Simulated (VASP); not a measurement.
# Cs3GaCl6 (I4/m) in VASP: a series of runs, part 2 of 2

VASP 6.6.1. Earlier steps stand in the parts before.

## (3) Single point, PBEsol (mode 1 (-43.7 1/cm) frozen in, largest displacement +0.100 Å)

INCAR reads:

```
ALGO = Fast
EDIFF = 1E-7
ENCUT = 520
GGA = PS
ISIF = 2
ISMEAR = 0
LASPH = T
LCHARG = F
LREAL = F
LWAVE = F
NBANDS = 52
NELM = 100
PREC = Accurate
SIGMA = 0.05
```

KPOINTS reads:

```
k-points
0
Gamma
  4 4 4
```

POSCAR reads:

```
Cs3GaCl6
1.0
    0.0000000000      5.5319423093      5.5319423093
    5.5319423093      0.0000000000      5.5319423093
    5.5319423093      5.5319423093      0.0000000000
Cs Ga Cl
3 1 6
Direct
    0.7500000000      0.7500000000      0.7500000000
    0.2500000000      0.2500000000      0.2500000000
    0.5000000000      0.5000000000      0.5000000000
    0.0000000000      0.0000000000      0.0000000000
    0.7863160592      0.2136839408      0.2136839408
    0.2046455241      0.2227223575      0.7772776425
    0.2136839408      0.7863160592      0.7863160592
    0.2227223575      0.7953544759      0.2046455241
    0.7772776425      0.2046455241      0.7953544759
    0.7953544759      0.7772776425      0.2227223575
```

Potentials or basis: VASP PAW PBE potentials, release 64 (Cs_sv, Ga_d, Cl).

On the command line:

```console
$ cat potpaw_PBE.64/Cs_sv/POTCAR potpaw_PBE.64/Ga_d/POTCAR potpaw_PBE.64/Cl/POTCAR > POTCAR
$ mpirun -np 1 vasp_std > vasp.out
```

OUTCAR:

```text
EDIFF = 1E-7
   ENCUT = 520
   GGA = PS
   ISIF = 2
   ISMEAR = 0
   LASPH = T
   LREAL = F
   NELM = 100
   PREC = Accurate

 ion  position               nearest neighbor table
   1  0.750  0.750  0.750-
   2  0.250  0.250  0.250-
   3  0.500  0.500  0.500-
   4  0.000  0.000  0.000-   5 2.36   7 2.36   6 2.37   8 2.37   9 2.37  10 2.37
   5  0.786  0.214  0.214-   4 2.36
   6  0.205  0.223  0.777-   4 2.37
   7  0.214  0.786  0.786-   4 2.36
   8  0.223  0.795  0.205-   4 2.37
   9  0.777  0.205  0.795-   4 2.37
  10  0.795  0.777  0.223-   4 2.37

  LATTYP: Found a face centered cubic cell.
 ALAT       =    11.0638846186

  Lattice vectors:

 A1 = (   0.0000000000,   5.5319423093,   5.5319423093)
 A2 = (   5.5319423093,   0.0000000000,   5.5319423093)
 A3 = (   5.5319423093,   5.5319423093,   0.0000000000)

Analysis of symmetry for initial positions (statically):
=====================================================================
 Subroutine PRICEL returns:
 Original cell was already a primitive cell.

 Routine SETGRP: Setting up the symmetry group for a
 face centered cubic supercell.

 Subroutine GETGRP returns: Found  8 space group operations
 (whereof  8 operations were pure point group operations)
 out of a pool of 48 trial point group operations.

The static configuration has the point symmetry C_4h.

Analysis of symmetry for dynamics (positions and initial velocities):
=====================================================================
 Subroutine PRICEL returns:
 Original cell was already a primitive cell.

 Routine SETGRP: Setting up the symmetry group for a
 face centered cubic supercell.

 Subroutine GETGRP returns: Found  8 space group operations
 (whereof  8 operations were pure point group operations)
 out of a pool of 48 trial point group operations.

The dynamic configuration has the point symmetry C_4h.

 Subroutine INISYM returns: Found  8 space group operations
 (whereof  8 operations are pure point group operations),
 and found     1 'primitive' translations

----------------------------------------------------------------------------------------

                                     Primitive cell

  volume of cell :     338.5813

  direct lattice vectors                    reciprocal lattice vectors
     0.000000000  5.531942309  5.531942309    -0.090384167  0.090384167  0.090384167
     5.531942309  0.000000000  5.531942309     0.090384167 -0.090384167  0.090384167
     5.531942309  5.531942309  0.000000000     0.090384167  0.090384167 -0.090384167

  length of vectors
     7.823347840  7.823347840  7.823347840     0.156549970  0.156549970  0.156549970

  position of ions in fractional coordinates (direct lattice)
     0.750000000  0.750000000  0.750000000
     0.250000000  0.250000000  0.250000000
     0.500000000  0.500000000  0.500000000
     0.000000000  0.000000000  0.000000000
     0.786316059  0.213683941  0.213683941
     0.204645524  0.222722357  0.777277643
     0.213683941  0.786316059  0.786316059
     0.222722357  0.795354476  0.204645524
     0.777277643  0.204645524  0.795354476
[... 55 lines left out ...]
 -0.250000  0.500000  0.250000      4.000000
  0.500000  0.250000 -0.250000      2.000000
   k-points           NKPTS =     14   k-points in BZ     NKDIM =     14   number of bands    NBANDS=     52
   number of dos      NEDOS =    301   number of ions     NIONS =     10
   total plane-waves  NPLWV = 216000
   dimension x,y,z NGX =    60 NGY =   60 NGZ =   60
   dimension x,y,z NGXF=   120 NGYF=  120 NGZF=  120
   ions per type =               3   1   6
   NGX,Y,Z   is equivalent  to a cutoff of  12.75, 12.75, 12.75 a.u.
   NGXF,Y,Z  is equivalent  to a cutoff of  25.50, 25.50, 25.50 a.u.
 SYSTEM =  unknown system
   PREC   = accura    normal or accurate (medium, high low for compatibility)
   ISTART =      0    job   : 0-new  1-cont  2-samecut
   ICHARG =      2    charge: 1-file 2-atom 10-const
   ISPIN  =      1    spin polarized calculation?
   LNONCOLLINEAR =      F non collinear calculations
   LSORBIT =      F    spin-orbit coupling
   LASPH  =      T    aspherical Exc in radial PAW
   ENCUT  =  520.0 eV  38.22 Ry    6.18 a.u.  14.55 14.55 14.55*2*pi/ulx,y,z
   NELM   =    100;   NELMIN=  2; NELMDL= -5     # of ELM steps
   EDIFF  = 0.1E-06   stopping-criterion for ELM
   LREAL  =      F    real-space projection
   EDIFFG = 0.1E-05   stopping-criterion for IOM
   NSW    =      0    number of steps for IOM
   IBRION =     -1    ionic relax: 0-MD 1-quasi-New 2-CG
   NFREE  =      0    steps in history (QN), initial steepest desc. (CG)
   ISIF   =      2    stress and relaxation
   ISYM   =      2    0-nonsym 1-usesym 2-fastsym
   POTIM  = 0.5000    time-step for ionic-motion
   TEBEG  =    0.0;   TEEND  =   0.0 temperature during run
   PSTRESS=    0.0 pullay stress
   NELECT =      82.0000    total number of electrons
   NUPDOWN=      -1.0000    fix difference up-down
   EMIN   =  10.00;   EMAX   =-10.00  energy-range for DOS
   EFERMI =   0.00;   METHOD = LEGACY
   ISMEAR =     0;   SIGMA  =   0.05  broadening in eV -4-tet -1-fermi 0-gaus
   EFERMI_NEDOS =   21; number of points for ismear=-14 and -15
   IALGO  =     68    algorithm
   IMIX   =      4    mixing-type and parameters
     AMIX     =   0.40;   BMIX     =  1.00
     AMIX_MAG =   1.60;   BMIX_MAG =  1.00
  volume/ion in A,a.u.               =      33.86       228.49
  Fermi-wavevector in a.u.,A,eV,Ry     =   1.020450  1.928371 14.167999  1.041319
  Thomas-Fermi vector in A             =   2.154020
   LORBIT       =      0    0 simple, 1 ext, 2 COOP (PROOUT), +10 PAW based schemes
   GGA     = PS    functional components
   LHFCALC =     F    Hartree Fock is set to
   AEXX    =    0.0000 exact exchange contribution
   IVDW    =     0    specifies the selected vdW correction
   LEPSILON=     F    determine dielectric tensor
   LRPA    =     F    only Hartree local field effects (RPA)
 non-spin polarized calculation
 RMM-DIIS sequential band-by-band and
 Gauss-broadening in eV      SIGMA  =   0.05
  energy-cutoff  :      520.00
  volume of cell :      338.58
 maximum number of plane-waves:      9185
 NGX is ok and might be reduce to    60
   NGX = 29   NGY = 29   NGZ = 29

 number of electron      81.9999999 magnetization

 Free energy of the ion-electron system (eV)
  ---------------------------------------------------
  ext. energy  EPLUGINS =         0.00000000
  ---------------------------------------------------
  free energy    TOTEN  =       -34.59944558 eV

  energy without entropy =      -34.59944558  energy(sigma->0) =      -34.59944558

 E-fermi :  -0.3070     XC(G=0):  -8.0076

 val. band max:       -0.6090098830   @ k =   0.0000   0.0000   0.0000
 cond. band min:       3.1259922137   @ k =   0.0000   0.0000   0.0000
 fundamental gap:      3.7350020966
 Fermi energy:        -0.3069735073

 k-point     1 :       0.0000    0.0000    0.0000
  band No.  band energies     occupation
      1     -20.0882      2.00000
      2     -20.0804      2.00000
      3     -19.6051      2.00000
      4     -14.2274      2.00000
      5     -14.2240      2.00000
      6     -14.1754      2.00000
[... 759 lines left out ...]
     51       6.8864      0.00000
     52       7.6595      0.00000

------------------------ aborting loop because EDIFF is reached ----------------------------------------

  FORCE on cell =-STRESS in cart. coord.  units (eV):
  Direction    XX          YY          ZZ          XY          YZ          ZX
  --------------------------------------------------------------------------------------
  -------------------------------------------------------------------------------------
  Total       -0.0126599     -0.0581904     -0.0581904      0.0000000     -0.0000001     -0.0000000
  in kB       -0.0599072     -0.2753587     -0.2753587      0.0000000     -0.0000005     -0.0000000
  external PRESSURE =      -0.2035416 kB  Pullay stress =       0.0000000 kB

 VOLUME and BASIS-vectors are now :
 -----------------------------------------------------------------------------
  energy-cutoff  :      520.00
  volume of cell :      338.58
      direct lattice vectors                 reciprocal lattice vectors
     0.000000000  5.531942309  5.531942309    -0.090384167  0.090384167  0.090384167
     5.531942309  0.000000000  5.531942309     0.090384167 -0.090384167  0.090384167
     5.531942309  5.531942309  0.000000000     0.090384167  0.090384167 -0.090384167

 POSITION                                       TOTAL-FORCE (eV/Angst)
 -----------------------------------------------------------------------------------
      8.29791      8.29791      8.29791         0.000000      0.000000     -0.000000
      2.76597      2.76597      2.76597         0.000000      0.000000     -0.000000
      5.53194      5.53194      5.53194         0.000000      0.000000     -0.000000
      0.00000      0.00000      0.00000         0.000000      0.000000     -0.000000
      2.36417      5.53194      5.53194        -0.018839      0.000000     -0.000000
      5.53194      5.43194      2.36417         0.000000     -0.023793     -0.024304
      8.69971      5.53194      5.53194         0.018839      0.000000     -0.000000
      5.53194      2.36417      5.63194         0.000000     -0.024304      0.023793
      5.53194      8.69971      5.43194         0.000000      0.024304     -0.023793
      5.53194      5.63194      8.69971         0.000000      0.023793      0.024304
 -----------------------------------------------------------------------------------
    total drift:                                0.000000     -0.000000     -0.000000

  FREE ENERGIE OF THE ION-ELECTRON SYSTEM (eV)
  ---------------------------------------------------
  free  energy   TOTEN  =       -34.5994455849 eV

  energy  without entropy=      -34.5994455849  energy(sigma->0) =      -34.59944558
```

It took 6.1 min on 1 thread of AMD EPYC 9R14 (Zen 4), shared host; peak memory 0.58 GiB.

What came out:

```
Free energy            : -34.5994 eV
Pressure               : 0.0 GPa
Largest force          : 0.034 eV/Å
Band gap on the k mesh : 3.73 eV, direct
```

Forces on the atoms (eV/Å):
```
Cs   0.000  0.000  0.000
Cs   0.000  0.000  0.000
Cs   0.000  0.000  0.000
Ga   0.000  0.000  0.000
Cl  -0.019  0.000  0.000
Cl   0.000 -0.024 -0.024
Cl   0.019  0.000  0.000
Cl   0.000 -0.024  0.024
Cl   0.000  0.024 -0.024
Cl   0.000  0.024  0.024
```

Levels at points of the mesh, in eV from the valence-band top:
```
           k point  band 38  band 39  band 40  band 41  band 42  band 43  band 44  band 45
(0.00, 0.00, 0.00)    -0.44     0.00     0.00     0.00     3.73     5.21     6.08     6.10
(0.50, 0.00, 0.00)    -0.42    -0.13    -0.12    -0.10     4.52     6.11     6.29     6.50
(0.50, 0.50, 0.00)    -0.49    -0.31    -0.31    -0.01     3.90     6.36     6.41     6.96
(0.00, 0.50, 0.50)    -0.49    -0.31    -0.31    -0.01     3.90     6.38     6.40     6.94
```

Caveat: the PAW data sets were made with another functional, which shifts forces and pressure a little; spin-orbit coupling is left out, which moves the levels of the heavy elements.
